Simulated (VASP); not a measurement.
**GaPO4: NMR shieldings**

What are the shielding tensors of GaPO4? The cell has space group I-4, a computed entry that need not be the common form of this compound. The start is a computed cell from the Materials Project.

Main program and level: VASP 6.6.1; LDA; plane waves and PAW (Ga_d, P, O), in the first sound run; inputs show where later runs differ.

Most raw output is cut from this account.

## 1. The structure

It takes space group I-4 (No. 82, tetragonal). Conventional cell: a = 4.899 Å, b = 4.899 Å, c = 7.415 Å, α = 90.00°, β = 90.00°, γ = 90.00°. Nearest to Ga lie 4 O at 1.83 Å. Nearest to P lie 4 O at 1.53 Å. Nearest to O lie 1 P at 1.53 Å and 1 Ga at 1.83 Å. Farther neighbours and most contacts between anions are not listed.

As a file:

```cif
data_structure
_symmetry_space_group_name_H-M 'P 1'
_symmetry_Int_Tables_number 1
_cell_length_a 5.0739
_cell_length_b 5.0739
_cell_length_c 5.0739
_cell_angle_alpha 122.271
_cell_angle_beta 122.271
_cell_angle_gamma 86.110
_cell_volume 88.97
loop_
_atom_site_label
_atom_site_type_symbol
_atom_site_fract_x
_atom_site_fract_y
_atom_site_fract_z
_atom_site_occupancy
Ga1 Ga 0.00000 0.00000 0.00000 1
P2 P 0.25000 0.75000 0.50000 1
O3 O 0.99756 0.41489 0.14253 1
O4 O 0.27236 0.85503 0.85747 1
O5 O 0.14497 0.00244 0.41732 1
O6 O 0.58511 0.72764 0.58268 1
```

## 2. Ground state

A ground-state run shows first whether the cell has a gap, which the response steps need; its size sets how fine their mesh has to be.

File INCAR:

```
SYSTEM = GaPO4
PREC = Accurate
ENCUT = 520
EDIFF = 1E-07
NELM = 100
ISMEAR = 0
SIGMA = 0.01
LREAL = .FALSE.
ALGO = Normal
GGA = CA
NBANDS = 27
LORBIT = 11
LWAVE = .FALSE.
LCHARG = .FALSE.
KPAR = 4
```

File POSCAR:

```
GaPO4
1.0
   -2.4493689089      2.4493689089      3.7074801552
    2.4493689089     -2.4493689089      3.7074801552
    2.4493689089      2.4493689089     -3.7074801552
Ga P O
1 1 4
Direct
    0.0000000000      0.0000000000      0.0000000000
    0.2500000000      0.7500000000      0.5000000000
    0.9975620500      0.4148853700      0.1425289900
    0.2723563800      0.8550330600      0.8574710100
    0.1449669400      0.0024379500      0.4173233200
    0.5851146300      0.7276436200      0.5826766800
```

File KPOINTS:

```
Automatic mesh
0
Gamma
6 6 6
0 0 0
```

PAW data sets: Ga_d, P and O (PBE family, release 64).

Started as:

```
> mpirun -np 4 vasp_std
```

It took 26 s on 4 MPI ranks of Intel Xeon Platinum 8259CL at 2.50GHz (Skylake/Cascade Lake), shared host; peak memory 0.94 GiB; 97 s of CPU time.

The gap is read on the k-mesh alone, so it is an upper bound where the band edges lie off the mesh. The PAW data sets were made with PBE, though LDA sets exist; this is a small mismatch.

This step gave:

```yaml
free_energy_toten: -45.37 eV
fermi_energy: -0.7351 eV
pressure: -1.104 GPa
gap_on_the_k_mesh: 4.717 eV
least_direct_gap_on_the_k_mesh: 4.992 eV
```

The cell has a gap of 4.72 eV on this mesh. Spin-orbit coupling is left out, which can shift or reorder these edges. Forces of up to 0.51 eV/Å remain in these settings, with PBE data sets under LDA.

## 3. Shielding tensors

This step: chemical shifts by linear response (GIPAW), LDA; plane waves and PAW (Ga_d, P, O) (VASP 6.6.1).

LCHIMAG computes the induced currents by linear response. It needs tightly converged orbitals and a cutoff well above the default; LEFG adds the field gradients at no cost.

File INCAR:

```
SYSTEM = GaPO4
PREC = Accurate
ENCUT = 560
EDIFF = 1E-09
NELM = 100
ISMEAR = 0
SIGMA = 0.01
LREAL = .FALSE.
ALGO = Normal
GGA = CA
NBANDS = 27
LWAVE = .FALSE.
LCHARG = .FALSE.
KPAR = 4
LCHIMAG = .TRUE.
LEFG = .TRUE.
DQ = 0.001
ICHIBARE = 1
LNMR_SYM_RED = .TRUE.
```

POSCAR is that of step 2.

KPOINTS is that of step 2.

Potentials, in the order of the species: Ga_d, P and O (LDA family, release 64).

Started as:

```
> mpirun -np 4 vasp_std
```

The job ended after 15 min (4 MPI ranks; peak memory 2.7 GiB).

The atoms bear forces, and field gradients depend strongly on their positions.

This step gave:

| Property | Result |
| --- | --- |
| free energy (TOTEN) | -45.40 eV |
| Fermi energy | -0.6968 eV |
| pressure | -2.003 GPa |
| least direct gap on the k-mesh | 4.989 eV |

Valence and core; the G = 0 term is that of a spherical sample. NMR shielding, by row:

| atom | isotropic shielding (ppm) | span (ppm) | skew | isotropic shielding without the G = 0 term (ppm) |
| --- | --- | --- | --- | --- |
| Ga1 | 1547 | 15.66 | -1 | 1539 |
| P2 | 290.7 | 10.48 | 1 | 283 |
| O3 | 186.5 | 80.12 | 0.8466 | 178.8 |
| O4 | 186.5 | 80.12 | 0.8466 | 178.8 |
| O5 | 186.5 | 80.12 | 0.8466 | 178.8 |
| O6 | 186.5 | 80.12 | 0.8466 | 178.8 |

Electric field gradients, by row:

| atom | Vxx (V/Å²) | Vyy (V/Å²) | Vzz (V/Å²) | asymmetry |
| --- | --- | --- | --- | --- |
| Ga1 | -2.9 | -2.893 | 5.793 | 0.001 |
| P2 | 0.575 | 0.574 | -1.15 | 0.001 |
| O3 | -73.8 | -32.09 | 105.9 | 0.394 |
| O4 | -73.8 | -32.09 | 105.9 | 0.394 |
| O5 | -73.8 | -32.09 | 105.9 | 0.394 |
| O6 | -73.8 | -32.09 | 105.9 | 0.394 |

## 4. What came out

```yaml
ga_isotropic_shielding: 1547.1 ppm
p_isotropic_shielding: 290.7 ppm
o_isotropic_shielding: 186.5 ppm
```

At LDA the isotropic shieldings are Ga 1547.1 ppm; P 290.7 ppm; O 186.5 ppm. The widest tensor is that of O3, with a span (largest less smallest principal value) of 80.1 ppm. The largest field gradient is Vzz = 106 V/Å² at O3. Shifts were not obtained, since a shift is the shielding of a reference compound, computed alike, less these values. The G = 0 term is the part set by the sample's shape, taken here for a sphere. No finer mesh was run. The cell has space group I-4, a computed entry that need not be the common form of this compound. The atoms weren't relaxed and carry forces of up to 0.27 eV/Å at LDA in the first shielding run, so the numbers belong to the given coordinates, and a relaxation would change them.

[Lines on the potential files, build, host, timing and source positions are cut from VASP's logs without a mark.]

[Logs are printed without paths, hosts, clocks, repeated set-up lines and the standing remarks that a program may print on its own settings, such as how far it seeks lower states.]

[Hosts, paths, dates, database ids (printed as entryN), source tags and the programs' standing remarks are cut or masked in the printed files.]
